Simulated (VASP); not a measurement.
# SrAsPt (P6_3/mmc) in VASP: single point with PBEsol

Aim: the single point of SrAsPt with PBEsol.

Program: VASP 6.6.1. These are calculated values, not measurements. Logs are shortened: lines on timing, memory, paths and dates and some standing lists are left out, and cuts for length are marked.

## 1. The cell of the first run

It takes space group P6_3/mmc (No. 194, hexagonal). Conventional cell: a = 4.240 Å, b = 4.240 Å, c = 8.908 Å, α = 90.00°, β = 90.00°, γ = 120.00°. Within 4.4 Å of Sr (site symmetry -3m) lie 6 As at 3.31 Å and 6 Pt at 3.31 Å and 6 Sr at 4.24 Å. Within 3.2 Å of As (site symmetry -6m2) lie 3 Pt at 2.45 Å. Pt (site symmetry -6m2) has 3 As at 2.45 Å within 3.2 Å.

## 2. Single point, PBEsol

The input, INCAR:

```
PREC     = Accurate       # precision mode
ENCUT    = 520            # plane-wave cutoff, eV
EDIFF    = 1E-6           # SCF threshold, eV
ISMEAR   = 0              # smearing method
SIGMA    = 0.1            # smearing width, eV
LREAL    = F              # projectors in reciprocal space
LASPH    = T              # aspherical terms in the spheres
NELM     = 80             # most SCF steps
ALGO     = Fast           # electronic algorithm
ISIF     = 2              # what is computed and relaxed
LWAVE    = F              # write WAVECAR
LCHARG   = F              # write CHGCAR
GGA      = PS             # functional
NBANDS   = 34             # bands
```

The input, KPOINTS:

```
Automatic mesh
0
Gamma
  9 9 4
```

The input, POSCAR:

```
SrAsPt
1.0
    4.2397030851      0.0000000000      0.0000000000
   -2.1198515425      3.6716905762      0.0000000000
    0.0000000000      0.0000000000      8.9078991409
Sr As Pt
2 2 2
Direct
    0.0000000000      0.0000000000      0.5000000000
    0.0000000000      0.0000000000      0.0000000000
    0.3333333333      0.6666666667      0.7500000000
    0.6666666667      0.3333333333      0.2500000000
    0.3333333333      0.6666666667      0.2500000000
    0.6666666667      0.3333333333      0.7500000000
```

Potentials or basis: VASP PAW PBE potentials, release 64 (Sr_sv, As, Pt).

Command:

```
$ cat potpaw_PBE.64/Sr_sv/POTCAR potpaw_PBE.64/As/POTCAR potpaw_PBE.64/Pt/POTCAR > POTCAR
$ mpirun -np 1 vasp_std > vasp.out
```

OUTCAR:

```text
PREC = Accurate
   ENCUT = 520
   EDIFF = 1E-6
   ISMEAR = 0
   LREAL = F
   LASPH = T
   NELM = 80
   ISIF = 2
   GGA = PS

 ion  position               nearest neighbor table
   1  0.000  0.000  0.500-   3 3.31   4 3.31   5 3.31   6 3.31   3 3.31   5 3.31   4 3.31   6 3.31
                             4 3.31   6 3.31   3 3.31   5 3.31   2 4.45   2 4.45
   2  0.000  0.000  0.000-   3 3.31   4 3.31   5 3.31   6 3.31   3 3.31   5 3.31   4 3.31   6 3.31
                             4 3.31   6 3.31   3 3.31   5 3.31   1 4.45   1 4.45
   3  0.333  0.667  0.750-   6 2.45   6 2.45   6 2.45   1 3.31   2 3.31   2 3.31   1 3.31   2 3.31
                             1 3.31
   4  0.667  0.333  0.250-   5 2.45   5 2.45   5 2.45   1 3.31   2 3.31   1 3.31   2 3.31   1 3.31
                             2 3.31
   5  0.333  0.667  0.250-   4 2.45   4 2.45   4 2.45   1 3.31   2 3.31   2 3.31   1 3.31   2 3.31
                             1 3.31
   6  0.667  0.333  0.750-   3 2.45   3 2.45   3 2.45   1 3.31   2 3.31   1 3.31   2 3.31   1 3.31
                             2 3.31

  LATTYP: Found a hexagonal cell.
 ALAT       =     4.2397030851
 C/A-ratio  =     2.1010667403

  Lattice vectors:

 A1 = (   4.2397030851,   0.0000000000,   0.0000000000)
 A2 = (  -2.1198515425,   3.6716905762,   0.0000000000)
 A3 = (   0.0000000000,   0.0000000000,   8.9078991409)

Analysis of symmetry for initial positions (statically):
=====================================================================
 Subroutine PRICEL returns:
 Original cell was already a primitive cell.

 Routine SETGRP: Setting up the symmetry group for a
 hexagonal supercell.

 Subroutine GETGRP returns: Found 24 space group operations
 (whereof 12 operations were pure point group operations)
 out of a pool of 24 trial point group operations.

The static configuration has the point symmetry D_3d.
 The point group associated with its full space group is D_6h.

Analysis of symmetry for dynamics (positions and initial velocities):
=====================================================================
 Subroutine PRICEL returns:
 Original cell was already a primitive cell.

 Routine SETGRP: Setting up the symmetry group for a
 hexagonal supercell.

 Subroutine GETGRP returns: Found 24 space group operations
 (whereof 12 operations were pure point group operations)
 out of a pool of 24 trial point group operations.

The dynamic configuration has the point symmetry D_3d.
 The point group associated with its full space group is D_6h.

 Subroutine INISYM returns: Found 24 space group operations
 (whereof 12 operations are pure point group operations),
 and found     1 'primitive' translations

[... 104 lines left out ...]
   EDIFFG = 0.1E-04   stopping-criterion for IOM
   NSW    =      0    number of steps for IOM
   IBRION =     -1    ionic relax: 0-MD 1-quasi-New 2-CG
   NFREE  =      0    steps in history (QN), initial steepest desc. (CG)
   ISIF   =      2    stress and relaxation
   ISYM   =      2    0-nonsym 1-usesym 2-fastsym
   POTIM  = 0.5000    time-step for ionic-motion
   TEBEG  =    0.0;   TEEND  =   0.0 temperature during run
   PSTRESS=    0.0 pullay stress
   NELECT =      50.0000    total number of electrons
   NUPDOWN=      -1.0000    fix difference up-down
   EMIN   =  10.00;   EMAX   =-10.00  energy-range for DOS
   EFERMI =   0.00;   METHOD = LEGACY
   ISMEAR =     0;   SIGMA  =   0.10  broadening in eV -4-tet -1-fermi 0-gaus
   EFERMI_NEDOS =   21; number of points for ismear=-14 and -15
   IALGO  =     68    algorithm
   IMIX   =      4    mixing-type and parameters
     AMIX     =   0.40;   BMIX     =  1.00
     AMIX_MAG =   1.60;   BMIX_MAG =  1.00
  volume/ion in A,a.u.               =      23.11       155.96
  Fermi-wavevector in a.u.,A,eV,Ry     =   1.165215  2.201936 18.472969  1.357725
  Thomas-Fermi vector in A             =   2.301743
   LORBIT       =      0    0 simple, 1 ext, 2 COOP (PROOUT), +10 PAW based schemes
   GGA     = PS    functional components
   LHFCALC =     F    Hartree Fock is set to
   AEXX    =    0.0000 exact exchange contribution
   IVDW    =     0    specifies the selected vdW correction
   LEPSILON=     F    determine dielectric tensor
   LRPA    =     F    only Hartree local field effects (RPA)
 non-spin polarized calculation
 RMM-DIIS sequential band-by-band and
 Gauss-broadening in eV      SIGMA  =   0.10
  energy-cutoff  :      520.00
  volume of cell :      138.67
 maximum number of plane-waves:      3762
 NGX is ok and might be reduce to    32
   NGX = 15   NGY = 15   NGZ = 33

 number of electron      49.9999998 magnetization

 Free energy of the ion-electron system (eV)
  ---------------------------------------------------
  ext. energy  EPLUGINS =         0.00000000
  ---------------------------------------------------
  free energy    TOTEN  =       -33.81900997 eV

  energy without entropy =      -33.79280281  energy(sigma->0) =      -33.80590639

 E-fermi :   4.9713     XC(G=0): -10.4071

 val. band max:        4.9541489468   @ k =   0.2222   0.1111   0.5000
 cond. band min:       4.9893504581   @ k =   0.2222   0.1111   0.2500
 fundamental gap:      0.0352015113
 Fermi energy:         4.9713047936

 k-point     1 :       0.0000    0.0000    0.0000
  band No.  band energies     occupation
      1     -29.6937      2.00000
      2     -29.6892      2.00000
      3     -11.9670      2.00000
      4     -11.7547      2.00000
      5     -11.7154      2.00000
      6     -11.7154      2.00000
[... 877 lines left out ...]
     33      10.4937      0.00000
     34      10.6835      0.00000

 [... further k-points ...]
[... 5 lines left out ...]
  --------------------------------------------------------------------------------------
  -------------------------------------------------------------------------------------
  Total        0.2041173      0.2041173      0.1559741      0.0000000      0.0000000      0.0000000
  in kB        2.3583785      2.3583785      1.8021300      0.0000000      0.0000000      0.0000000
  external PRESSURE =       2.1729624 kB  Pullay stress =       0.0000000 kB

 VOLUME and BASIS-vectors are now :
 -----------------------------------------------------------------------------
  energy-cutoff  :      520.00
  volume of cell :      138.67
      direct lattice vectors                 reciprocal lattice vectors
     4.239703085  0.000000000  0.000000000     0.235865574  0.136177052  0.000000000
    -2.119851543  3.671690576  0.000000000     0.000000000  0.272354105  0.000000000
     0.000000000  0.000000000  8.907899141     0.000000000  0.000000000  0.112259915

 POSITION                                       TOTAL-FORCE (eV/Angst)
 -----------------------------------------------------------------------------------
      0.00000      0.00000      4.45395        -0.000000     -0.000000      0.000000
      0.00000      0.00000      0.00000        -0.000000     -0.000000      0.000000
     -0.00000      2.44779      6.68092        -0.000000     -0.000000      0.000000
      2.11985      1.22390      2.22697         0.000000      0.000000     -0.000000
     -0.00000      2.44779      2.22697        -0.000000     -0.000000      0.000000
      2.11985      1.22390      6.68092        -0.000000      0.000000     -0.000000
 -----------------------------------------------------------------------------------
    total drift:                                0.000000      0.000000      0.000000

  FREE ENERGIE OF THE ION-ELECTRON SYSTEM (eV)
  ---------------------------------------------------
  free  energy   TOTEN  =       -33.8190099728 eV

  energy  without entropy=      -33.7928028114  energy(sigma->0) =      -33.80590639
```

OSZICAR:

```text
N       E                     dE             d eps       ncg     rms          rms(c)
DAV:   1     0.274575745811E+03    0.27458E+03   -0.23650E+04  2448   0.135E+03
DAV:   2    -0.167726207802E+02   -0.29135E+03   -0.27609E+03  2824   0.279E+02
DAV:   3    -0.342027510348E+02   -0.17430E+02   -0.17137E+02  3692   0.573E+01
DAV:   4    -0.348869760583E+02   -0.68423E+00   -0.68251E+00  3600   0.953E+00
DAV:   5    -0.348978821299E+02   -0.10906E-01   -0.10905E-01  3358   0.116E+00    0.331E+01
RMM:   6    -0.339902271970E+02    0.90765E+00   -0.57888E+00  2524   0.939E+00    0.162E+01
RMM:   7    -0.338604158317E+02    0.12981E+00   -0.87488E-01  2585   0.458E+00    0.540E+00
RMM:   8    -0.338140699961E+02    0.46346E-01   -0.15450E-01  3164   0.201E+00    0.742E-01
RMM:   9    -0.338184196303E+02   -0.43496E-02   -0.63095E-02  3463   0.831E-01    0.407E-01
RMM:  10    -0.338182999248E+02    0.11971E-03   -0.15458E-02  3325   0.518E-01    0.171E-01
RMM:  11    -0.338186943829E+02   -0.39446E-03   -0.71472E-03  4038   0.239E-01    0.430E-02
RMM:  12    -0.338189077785E+02   -0.21340E-03   -0.20214E-03  4430   0.105E-01    0.300E-02
RMM:  13    -0.338189779212E+02   -0.70143E-04   -0.60873E-04  4303   0.553E-02    0.132E-02
RMM:  14    -0.338189983460E+02   -0.20425E-04   -0.18770E-04  4059   0.324E-02    0.873E-03
RMM:  15    -0.338190058325E+02   -0.74865E-05   -0.66368E-05  3620   0.206E-02    0.207E-03
RMM:  16    -0.338190085577E+02   -0.27252E-05   -0.26221E-05  3316   0.127E-02    0.147E-03
RMM:  17    -0.338190095878E+02   -0.10301E-05   -0.89648E-06  2801   0.815E-03    0.972E-04
RMM:  18    -0.338190099728E+02   -0.38496E-06   -0.32640E-06  2471   0.604E-03
   1 F= -.33819010E+02 E0= -.33805906E+02  d E =-.262072E-01
```

stdout:

```text
POSCAR found type information on POSCAR SrAsPt
 POSCAR found :  3 types and       6 ions
 scaLAPACK will be used
 -----------------------------------------------------------------------------
|                                                                             |
|                                                                             |
|     You enforced a specific xc type in the INCAR file but a different       |
[... 18 lines left out ...]
WARNING in EDDRMM: call to ZHEGV failed, returncode =   6  3      9
WARNING in EDDRMM: call to ZHEGV failed, returncode =   6  3     15
WARNING in EDDRMM: call to ZHEGV failed, returncode =   8  4      9
WARNING in EDDRMM: call to ZHEGV failed, returncode =   6  3     17
WARNING in EDDRMM: call to ZHEGV failed, returncode =   6  3     16
WARNING in EDDRMM: call to ZHEGV failed, returncode =   6  3     16
WARNING in EDDRMM: call to ZHEGV failed, returncode =   8  4     32
```

Run time: 3.2 min. Hardware: 1 thread of AMD EPYC 7R13 (Zen 3), shared host; peak memory 0.32 GiB.

What came out:

```yaml
Free_energy: -33.8190 eV
Pressure: 0.2 GPa
Band_gap_on_the_k_mesh: zero (band 25 reaches 6.89 eV, above the bottom of band 26 at 4.64 eV)
```

Levels at points of the mesh, in eV from the Fermi level:
| k point | band 23 | band 24 | band 25 | band 26 | band 27 | band 28 |
| --- | --- | --- | --- | --- | --- | --- |
| (0.00, 0.00, 0.00) | 1.03 | 1.42 | 1.42 | 1.59 | 2.55 | 2.58 |
| (0.00, 0.00, 0.50) | 1.36 | 1.36 | 1.92 | 1.92 | 1.92 | 1.92 |

Caveat: the PAW data sets were made with another functional, which shifts forces and pressure a little; spin-orbit coupling is left out, which moves the levels of the heavy elements.
